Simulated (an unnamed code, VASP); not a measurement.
# BaSi2: VASP beside the unnamed code, part 2 of 2

Wanted: the spread between two codes on one cell, functional and k mesh.

VASP 6.6.1 and the unnamed code.

So far. Step 4 (Side by side): The walks stopped with 0.01 GPa left in the unnamed code and 0.02 GPa in VASP; each walk ends within a tolerance, so the volume difference is uncertain by about these residues over the bulk modulus, most in soft cells.

## 6. VASP: relaxation of cell and atoms, PBEsol, spin-orbit coupling

Level of this step: PBEsol, spin-orbit coupling; plane waves and PAW (Ba_sv, Si) (VASP).

The same cell, functional, mesh and smearing now go to VASP, with its own data sets and cutoff.

INCAR

```
SYSTEM = BaSi2
PREC = Accurate
ENCUT = 450
EDIFF = 1E-06
NELM = 100
ISMEAR = 1
SIGMA = 0.15
LREAL = .FALSE.
ALGO = Normal
GGA = PS
LNONCOLLINEAR = .TRUE.
MAGMOM = 0 0 0 0 0 0 0 0 0
NBANDS = 30
GGA_COMPAT = .FALSE.
LASPH = .TRUE.
LSORBIT = .TRUE.
LORBIT = 11
LWAVE = .FALSE.
LCHARG = .FALSE.
KPAR = 2
IBRION = 2
NSW = 50
ISIF = 3
EDIFFG = -0.004
```

POSCAR

```
BaSi2
1.0
    4.0412923545      0.0000000000      0.0000000000
   -2.0206461773      3.4998618431      0.0000000000
    0.0000000000      0.0000000000      5.2527537702
Ba Si
1 2
Direct
    0.0000000000      0.0000000000      0.0000000000
    0.6666666667      0.3333333333      0.5625864927
    0.3333333333      0.6666666667      0.4374135073
```

KPOINTS

```
Automatic mesh
0
Gamma
8 8 6
0 0 0
```

The projector-augmented-wave data sets are Ba_sv and Si (PBE family, release 64).

On the command line:

```bash
> mpirun -np 2 vasp_ncl
```

Numbers of over 12 decimals in the logs are rounded to 6 here.

The log of the run:

```text
[banner, memory and clock lines left out]
running    2 mpi-ranks, on    1 nodes
[...]
|                                                                             |
|               ----> ADVICE to this user running VASP <----                  |
|                                                                             |
|     You enforced a specific xc type in the INCAR file but a different       |
|     [... a line on the potential file left out ...]
|     I HOPE YOU KNOW WHAT YOU ARE DOING!                                     |
|                                                                             |

 LDA part: xc-table for (Slater+PW92), standard interpolation
 POSCAR, INCAR and KPOINTS ok, starting setup
[...]
entering main loop
       N       E                     dE             d eps       ncg     rms          rms(c)
DAV:   1     0.744834089455E+02    0.74483E+02   -0.68899E+03  3000   0.924E+02
DAV:   2    -0.101151423595E+02   -0.84599E+02   -0.81247E+02  4190   0.175E+02
DAV:   3    -0.151047146725E+02   -0.49896E+01   -0.49315E+01  4122   0.406E+01
DAV:   4    -0.152297862081E+02   -0.12507E+00   -0.12496E+00  4344   0.617E+00
[...]
DAV:  10    -0.150563754145E+02    0.36124E-05   -0.15301E-04  3612   0.608E-02    0.493E-02
DAV:  11    -0.150563729377E+02    0.24768E-05   -0.31634E-05  3558   0.317E-02    0.564E-03
DAV:  12    -0.150563731186E+02   -0.18088E-06   -0.24821E-06  3432   0.755E-03
   1 F= -.15056373E+02 E0= -.15056199E+02  d E =-.150564E+02  mag=     0.0000     0.0000    -0.0000
[...]
N       E                     dE             d eps       ncg     rms          rms(c)
DAV:   1    -0.150563800361E+02   -0.70984E-05   -0.24562E-04  3252   0.916E-02    0.828E-03
DAV:   2    -0.150563782496E+02    0.17865E-05   -0.46797E-06  3688   0.130E-02    0.471E-03
DAV:   3    -0.150563772216E+02    0.10280E-05   -0.22672E-06  3650   0.977E-03    0.889E-04
DAV:   4    -0.150563772290E+02   -0.74502E-08   -0.11163E-07  1830   0.204E-03
   2 F= -.15056377E+02 E0= -.15056199E+02  d E =-.411045E-05  mag=     0.0000     0.0000    -0.0000
 trial-energy change:   -0.000004  1 .order   -0.000004   -0.000006   -0.000003
 step:   2.4988(harm=  2.4988)  dis= 0.00040  next Energy=   -15.056380 (dE=-0.696E-05)
 reached required accuracy - stopping structural energy minimisation
```

Parts of OUTCAR (step 6):

```text
  Total        0.0017580      0.0017580     -0.0086230     -0.0000000     -0.0000000     -0.0000000
  in kB        0.0379114      0.0379114     -0.1859527     -0.0000000     -0.0000000     -0.0000000
  external PRESSURE =      -0.0367100 kB  Pullay stress =       0.0000000 kB

 POSITION                                       TOTAL-FORCE (eV/Angst)
 -----------------------------------------------------------------------------------
      4.04175     -0.00000      0.00000        -0.000000      0.000000      0.000000
      2.02088      1.16675      2.95433         0.000000      0.000000     -0.003385
     -0.00000      2.33351      2.29729        -0.000000     -0.000000      0.003385
 -----------------------------------------------------------------------------------
    total drift:                               -0.000000      0.000000     -0.000000

  FREE ENERGIE OF THE ION-ELECTRON SYSTEM (eV)
  ---------------------------------------------------
  free  energy   TOTEN  =       -15.0563772290 eV

  energy  without entropy=      -15.0558437509  energy(sigma->0) =      -15.05619940

 magnetization (x)
# of ion       s       p       d       tot
------------------------------------------
    1       -0.000   0.000  -0.000  -0.000
    2        0.000   0.000   0.000   0.000
    3        0.000   0.000   0.000   0.000
--------------------------------------------------
tot         -0.000   0.000  -0.000  -0.000

 magnetization (y)
# of ion       s       p       d       tot
------------------------------------------
    1       -0.000  -0.000   0.000   0.000
    2        0.000   0.000   0.000   0.000
    3        0.000   0.000   0.000   0.000
--------------------------------------------------
tot         -0.000  -0.000   0.000   0.000

 magnetization (z)
# of ion       s       p       d       tot
------------------------------------------
    1       -0.000   0.000   0.000  -0.000
    2        0.000   0.000   0.000   0.000
    3        0.000   0.000   0.000   0.000
--------------------------------------------------
tot         -0.000   0.000   0.000  -0.000

[... 1 part as in an earlier step ...]

[... 3 further parts left out ...]
[key lines of the parts left out:]
E-fermi :   5.1723
```

## 7. Differences

What differs besides the data sets and the points named for the pairs above, as far as they apply: spin-orbit coupling enters by fully relativistic files in the unnamed code and inside the spheres in VASP; the unnamed code makes its cores anew for this functional, VASP keeps those of its PBE data sets. Total energies have different zeros and are not compared.

Both answers:

| quantity | unnamed code | VASP | difference |
| --- | --- | --- | --- |
| volume (Å³) | 73.62 | 74.30 | -0.91 % |
| edge a after relaxation, in the typed setting (Å) | 4.031 | 4.042 | -0.27 % |
| edge c after relaxation, in the typed setting (Å) | 5.232 | 5.252 | -0.37 % |

The walks stopped with 0.02 GPa left in the unnamed code and 0.00 GPa in VASP; each walk ends within a tolerance, so the volume difference is uncertain by about these residues over the bulk modulus, most in soft cells.

## 8. Results

- difference in volume (relaxation of cell and atoms, PBE): -0.71 %
- difference in volume (relaxation of cell and atoms, PBEsol, spin-orbit coupling): -0.91 %

The difference in volume is -0.91 % (relaxation of cell and atoms, PBEsol, spin-orbit coupling), within the 1.2 % picked in this series as the mark of a large difference, as far as the stopping tolerances let one tell. Differences of this kind measure data sets and numerical settings, not the functional's error against experiment.

[Lines on the potential files, build, host, timing and source positions are cut from VASP's logs without a mark.]

[Logs are printed without paths, hosts, clocks, repeated set-up lines and the standing remarks that a program may print on its own settings, such as how far it seeks lower states.]

[Hosts, paths, dates, database ids (printed as entryN), source tags and the programs' standing remarks are cut or masked in the printed files.]
